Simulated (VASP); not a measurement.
# Ti3Sn (Cmcm) in VASP: single point with PBEsol

Aim: the single point of Ti3Sn with PBEsol.

All numbers are computed with VASP 6.6.1; they aren't measurements. Logs are shortened: lines on timing, memory, paths and dates and some standing lists are left out, and cuts for length are marked.

**1. The cell of the first run**

It takes space group Cmcm (No. 63, orthorhombic). Conventional cell: a = 5.812 Å, b = 10.591 Å, c = 4.775 Å, α = 90.00°, β = 90.00°, γ = 90.00°. Ti (site symmetry m2m) has 4 Sn at 2.91 Å and 8 Ti at 2.98 to 3.05 Å within 3.8 Å. Within 3.7 Å of Ti (site symmetry m) lie 8 Ti at 2.80 to 3.05 Å and 4 Sn at 2.96 to 3.09 Å. Sn (site symmetry m2m) has 12 Ti at 2.91 to 3.09 Å within 3.8 Å.

**2. Single point, PBEsol (18.37 Å³/atom)**

File INCAR:

```
SYSTEM = Ti3Sn
PREC = Accurate
ENCUT = 550
EDIFF = 1E-6
ISMEAR = 0
SIGMA = 0.1
LREAL = .FALSE.
LASPH = .TRUE.
NELM = 300
ALGO = All
ISIF = 2
LWAVE = .FALSE.
LCHARG = .FALSE.
GGA = PS
NBANDS = 60
GGA_COMPAT = .FALSE.
ISEARCH = 1
KPAR = 4
```

File KPOINTS:

```
Automatic mesh
0
G
  8 8 8
  0 0 0
```

File POSCAR:

```
Ti3Sn
1.0
    2.9061730540     -5.2956266002      0.0000000000
    2.9061730540      5.2956266002      0.0000000000
    0.0000000000      0.0000000000      4.7754559522
Ti Sn
6 2
Direct
    0.1767019146      0.8232980854      0.7500000000
    0.8232980854      0.1767019146      0.2500000000
    0.1675533945      0.3143124655      0.7500000000
    0.3143124655      0.1675533945      0.2500000000
    0.8324466055      0.6856875345      0.2500000000
    0.6856875345      0.8324466055      0.7500000000
    0.6670426501      0.3329573499      0.7500000000
    0.3329573499      0.6670426501      0.2500000000
```

Potentials or basis: VASP PAW PBE potentials, release 64 (Ti_sv, Sn_d).

Started as:

```console
$ cat potpaw_PBE.64/Ti_sv/POTCAR potpaw_PBE.64/Sn_d/POTCAR > POTCAR
$ mpirun -np 4 vasp_std > vasp.out
```

OUTCAR:

```text
SYSTEM = Ti3Sn
   PREC = Accurate
   ENCUT = 550
   EDIFF = 1E-6
   ISMEAR = 0
   LREAL = .FALSE.
   LASPH = .TRUE.
   NELM = 300
   ISIF = 2
   GGA = PS

 ion  position               nearest neighbor table
   1  0.177  0.823  0.750-   8 2.91   8 2.91   7 2.91   7 2.91
   2  0.823  0.177  0.250-   7 2.91   7 2.91   8 2.91   8 2.91
   3  0.168  0.314  0.750-   6 2.80   4 2.85   4 2.85   7 2.96   8 2.99   8 2.99   7 3.09
   4  0.314  0.168  0.250-   5 2.80   3 2.85   3 2.85   8 2.96   7 2.99   7 2.99   8 3.09
   5  0.832  0.686  0.250-   4 2.80   6 2.85   6 2.85   8 2.96   7 2.99   7 2.99   8 3.09
   6  0.686  0.832  0.750-   3 2.80   5 2.85   5 2.85   7 2.96   8 2.99   8 2.99   7 3.09
   7  0.667  0.333  0.750-   2 2.91   2 2.91   1 2.91   1 2.91   3 2.96   6 2.96   5 2.99   4 2.99
                             5 2.99   4 2.99   3 3.09   6 3.09
   8  0.333  0.667  0.250-   1 2.91   1 2.91   2 2.91   2 2.91   4 2.96   5 2.96   3 2.99   3 2.99
                             6 2.99   6 2.99   4 3.09   5 3.09

  LATTYP: Found a base centered orthorhombic cell.
 ALAT       =     5.8123461080
 B/A-ratio  =     1.8221993329
 C/A-ratio  =     0.8216055726

  Lattice vectors:

 A1 = (   2.9061730540,  -5.2956266002,   0.0000000000)
 A2 = (   2.9061730540,   5.2956266002,   0.0000000000)
 A3 = (   0.0000000000,   0.0000000000,   4.7754559522)

Analysis of symmetry for initial positions (statically):
=====================================================================
 Subroutine PRICEL returns:
 Original cell was already a primitive cell.

 Routine SETGRP: Setting up the symmetry group for a
 base centered orthorhombic supercell.

 Subroutine GETGRP returns: Found  8 space group operations
 (whereof  4 operations were pure point group operations)
 out of a pool of  8 trial point group operations.

The static configuration has the point symmetry C_2h.
 The point group associated with its full space group is D_2h.

Analysis of symmetry for dynamics (positions and initial velocities):
=====================================================================
 Subroutine PRICEL returns:
 Original cell was already a primitive cell.

 Routine SETGRP: Setting up the symmetry group for a
 base centered orthorhombic supercell.

 Subroutine GETGRP returns: Found  8 space group operations
 (whereof  4 operations were pure point group operations)
 out of a pool of  8 trial point group operations.

The dynamic configuration has the point symmetry C_2h.
 The point group associated with its full space group is D_2h.

 Subroutine INISYM returns: Found  8 space group operations
 (whereof  4 operations are pure point group operations),
 and found     1 'primitive' translations

----------------------------------------------------------------------------------------

                                     Primitive cell

  volume of cell :     146.9886

  direct lattice vectors                    reciprocal lattice vectors
     2.906173054 -5.295626600  0.000000000     0.172047566 -0.094417533  0.000000000
     2.906173054  5.295626600  0.000000000     0.172047566  0.094417533  0.000000000
     0.000000000  0.000000000  4.775455952     0.000000000  0.000000000  0.209404088

  length of vectors
     6.040654179  6.040654179  4.775455952     0.196252479  0.196252479  0.209404088

  position of ions in fractional coordinates (direct lattice)
     0.176701915  0.823298085  0.750000000
     0.823298085  0.176701915  0.250000000
     0.167553394  0.314312466  0.750000000
     0.314312466  0.167553394  0.250000000
     0.832446606  0.685687534  0.250000000
     0.685687534  0.832446606  0.750000000
     0.667042650  0.332957350  0.750000000
     0.332957350  0.667042650  0.250000000

  ion indices of the primitive-cell ions
   primitive index   ion index
                 1           1
                 2           2
                 3           3
                 4           4
                 5           5
                 6           6
                 7           7
                 8           8

----------------------------------------------------------------------------------------

 KPOINTS: Automatic mesh

Automatic generation of k-mesh.
 Grid dimensions read from file:
 generate k-points for:    8    8    8

 Generating k-lattice:

  Cartesian coordinates                     Fractional coordinates (reciprocal lattice)
     0.021505946 -0.011802192  0.000000000     0.125000000  0.000000000  0.000000000
     0.021505946  0.011802192  0.000000000     0.000000000  0.125000000  0.000000000
     0.000000000  0.000000000  0.026175511     0.000000000  0.000000000  0.125000000

  Length of vectors
     0.024531560  0.024531560  0.026175511

  Shift w.r.t. Gamma in fractional coordinates (k-lattice)
     0.000000000  0.000000000  0.000000000

 Subroutine IBZKPT returns following result:
 ===========================================

 Found    105 irreducible k-points:

 Following reciprocal coordinates:
            Coordinates               Weight
  0.000000  0.000000  0.000000      1.000000
  0.125000 -0.000000  0.000000      4.000000
  0.250000 -0.000000  0.000000      4.000000
  0.375000 -0.000000  0.000000      4.000000
  0.500000 -0.000000  0.000000      2.000000
  0.125000  0.125000  0.000000      2.000000
[... 16 lines left out ...]
  0.125000 -0.000000  0.125000      8.000000
  0.250000 -0.000000  0.125000      8.000000
 [... further k-points ...]
   k-points           NKPTS =    105   k-points in BZ     NKDIM =    105   number of bands    NBANDS=     60
   number of dos      NEDOS =    301   number of ions     NIONS =      8
   total plane-waves  NPLWV =  92160
   dimension x,y,z NGX =    48 NGY =   48 NGZ =   40
   dimension x,y,z NGXF=    96 NGYF=   96 NGZF=   80
   ions per type =               6   2
   NGX,Y,Z   is equivalent  to a cutoff of  13.21, 13.21, 13.93 a.u.
   NGXF,Y,Z  is equivalent  to a cutoff of  26.42, 26.42, 27.85 a.u.
 SYSTEM =  Ti3Sn
   PREC   = accura    normal or accurate (medium, high low for compatibility)
   ISTART =      0    job   : 0-new  1-cont  2-samecut
   ICHARG =      2    charge: 1-file 2-atom 10-const
   ISPIN  =      1    spin polarized calculation?
   LNONCOLLINEAR =      F non collinear calculations
   LSORBIT =      F    spin-orbit coupling
   LASPH  =      T    aspherical Exc in radial PAW
   ENCUT  =  550.0 eV  40.42 Ry    6.36 a.u.  11.55 11.55  9.13*2*pi/ulx,y,z
   NELM   =    300;   NELMIN=  2; NELMDL= -5     # of ELM steps
   EDIFF  = 0.1E-05   stopping-criterion for ELM
   LREAL  =      F    real-space projection
   EDIFFG = 0.1E-04   stopping-criterion for IOM
   NSW    =      0    number of steps for IOM
   IBRION =     -1    ionic relax: 0-MD 1-quasi-New 2-CG
   NFREE  =      0    steps in history (QN), initial steepest desc. (CG)
   ISIF   =      2    stress and relaxation
   ISYM   =      2    0-nonsym 1-usesym 2-fastsym
   POTIM  = 0.5000    time-step for ionic-motion
   TEBEG  =    0.0;   TEEND  =   0.0 temperature during run
   PSTRESS=    0.0 pullay stress
   NELECT =     100.0000    total number of electrons
   NUPDOWN=      -1.0000    fix difference up-down
   EMIN   =  10.00;   EMAX   =-10.00  energy-range for DOS
   EFERMI =   0.00;   METHOD = LEGACY
   ISMEAR =     0;   SIGMA  =   0.10  broadening in eV -4-tet -1-fermi 0-gaus
   EFERMI_NEDOS =   21; number of points for ismear=-14 and -15
   IALGO  =     58    algorithm
   IMIX   =      4    mixing-type and parameters
     AMIX     =   0.40;   BMIX     =  1.00
     AMIX_MAG =   1.60;   BMIX_MAG =  1.00
  volume/ion in A,a.u.               =      18.37       123.99
  Fermi-wavevector in a.u.,A,eV,Ry     =   1.439838  2.720899 28.206690  2.073133
  Thomas-Fermi vector in A             =   2.558649
   LORBIT       =      0    0 simple, 1 ext, 2 COOP (PROOUT), +10 PAW based schemes
   GGA     = PS    functional components
   LHFCALC =     F    Hartree Fock is set to
   AEXX    =    0.0000 exact exchange contribution
   IVDW    =     0    specifies the selected vdW correction
   LEPSILON=     F    determine dielectric tensor
   LRPA    =     F    only Hartree local field effects (RPA)
 non-spin polarized calculation
 Gauss-broadening in eV      SIGMA  =   0.10
  energy-cutoff  :      550.00
  volume of cell :      146.99
 maximum number of plane-waves:      4330
 NGX is ok and might be reduce to    48
   NGX = 23   NGY = 23   NGZ = 19

 number of electron     100.0000000 magnetization

 Free energy of the ion-electron system (eV)
  ---------------------------------------------------
  ext. energy  EPLUGINS =         0.00000000
  ---------------------------------------------------
  free energy    TOTEN  =       -61.19562904 eV

  energy without entropy =      -61.15669777  energy(sigma->0) =      -61.17616340

 E-fermi :   8.9683     XC(G=0): -11.6446

 val. band max:        8.9651127423   @ k =  -0.2500   0.2500   0.3750
 cond. band min:       8.9690333420   @ k =   0.3750   0.2500   0.1250
 fundamental gap:      0.0039205997
 Fermi energy:         8.9682672851

 k-point     1 :       0.0000    0.0000    0.0000
  band No.  band energies     occupation
      1     -47.6759      2.00000
      2     -47.6555      2.00000
      3     -47.5716      2.00000
      4     -47.5454      2.00000
      5     -47.5379      2.00000
      6     -47.4941      2.00000
[... 52 lines left out ...]
     59      10.9639      0.00000
     60      11.0230      0.00000

 k-point     2 :       0.1250   -0.0000    0.0000
  band No.  band energies     occupation
      1     -47.6749      2.00000
      2     -47.6557      2.00000
      3     -47.5712      2.00000
      4     -47.5469      2.00000
      5     -47.5363      2.00000
      6     -47.4954      2.00000
[... 1375 lines left out ...]
     59      10.8794      0.00000
     60      11.0261      0.00000

 k-point    24 :       0.2500   -0.0000    0.1250
  band No.  band energies     occupation
      1     -47.6708      2.00000
      2     -47.6561      2.00000
      3     -47.5695      2.00000
      4     -47.5488      2.00000
      5     -47.5343      2.00000
      6     -47.5011      2.00000
[... 52 lines left out ...]
     59      10.8273      0.00000
     60      11.0047      0.00000

 [... further k-points ...]

------------------------ aborting loop because EDIFF is reached ----------------------------------------

  FORCE on cell =-STRESS in cart. coord.  units (eV):
  Direction    XX          YY          ZZ          XY          YZ          ZX
  --------------------------------------------------------------------------------------
  -------------------------------------------------------------------------------------
  Total       -5.9855596     -6.0041726     -6.0024029      0.0000000      0.0000000      0.0000000
  in kB      -65.2426622    -65.4455440    -65.4262546      0.0000000      0.0000000      0.0000000
  external PRESSURE =     -65.3714869 kB  Pullay stress =       0.0000000 kB

 VOLUME and BASIS-vectors are now :
 -----------------------------------------------------------------------------
  energy-cutoff  :      550.00
  volume of cell :      146.99
      direct lattice vectors                 reciprocal lattice vectors
     2.906173054 -5.295626600  0.000000000     0.172047566 -0.094417533  0.000000000
     2.906173054  5.295626600  0.000000000     0.172047566  0.094417533  0.000000000
     0.000000000  0.000000000  4.775455952     0.000000000  0.000000000  0.209404088

 POSITION                                       TOTAL-FORCE (eV/Angst)
 -----------------------------------------------------------------------------------
      2.90617      3.42413      3.58159         0.000000      0.006591     -0.000000
      2.90617     -3.42413      1.19386         0.000000     -0.006591      0.000000
      1.40039      0.77718      3.58159        -0.004405     -0.000426      0.000000
      1.40039     -0.77718      1.19386        -0.004405      0.000426     -0.000000
      4.41196     -0.77718      1.19386         0.004405      0.000426     -0.000000
      4.41196      0.77718      3.58159         0.004405     -0.000426      0.000000
      2.90617     -1.76919      3.58159         0.000000     -0.001268     -0.000000
      2.90617      1.76919      1.19386         0.000000      0.001268     -0.000000
 -----------------------------------------------------------------------------------
    total drift:                                0.000000      0.000000     -0.000000

  FREE ENERGIE OF THE ION-ELECTRON SYSTEM (eV)
  ---------------------------------------------------
  free  energy   TOTEN  =       -61.1956290359 eV

  energy  without entropy=      -61.1566963128  energy(sigma->0) =      -61.17616267
```

It took 8.9 min on 4 MPI ranks of Intel Xeon Platinum 8488C (Sapphire Rapids), shared host; peak memory 1.7 GiB.

What came out:

* Free energy: -61.1956 eV
* Pressure: -6.5 GPa
* Largest force: 0.007 eV/Å
* Band gap on the k mesh: zero (bands 50 and 51 overlap by 0.32 eV)

Forces in eV/Å, atoms in the order of the input:
```
Ti   0.000  0.007  0.000
Ti   0.000 -0.007  0.000
Ti  -0.004  0.000  0.000
Ti  -0.004  0.000  0.000
Ti   0.004  0.000  0.000
Ti   0.004  0.000  0.000
Sn   0.000 -0.001  0.000
Sn   0.000  0.001  0.000
```

Levels at points of the mesh, in eV from the Fermi level:
```tsv
k point	band 47	band 48	band 49	band 50	band 51	band 52	band 53	band 54
(0.00, 0.00, 0.00)	-0.99	-0.92	-0.68	-0.48	0.14	0.31	0.42	0.77
(0.50, 0.00, 0.00)	-0.65	-0.55	-0.40	0.16	0.29	0.56	0.62	0.83
(0.50, 0.50, 0.00)	-0.73	-0.62	-0.50	0.05	0.17	0.20	0.41	0.90
(0.00, 0.00, 0.50)	-0.98	-0.98	-0.39	-0.39	-0.15	-0.15	0.06	0.06
(0.50, 0.00, 0.50)	-0.44	-0.44	-0.14	-0.14	0.01	0.01	0.42	0.42
(0.50, 0.50, 0.50)	-0.48	-0.48	-0.34	-0.34	0.17	0.17	0.42	0.42
```

Caveat: the cell stands under tension; the PAW data sets were made with another functional, which shifts forces and pressure a little; spin-orbit coupling is left out, which moves the levels of the heavy elements.
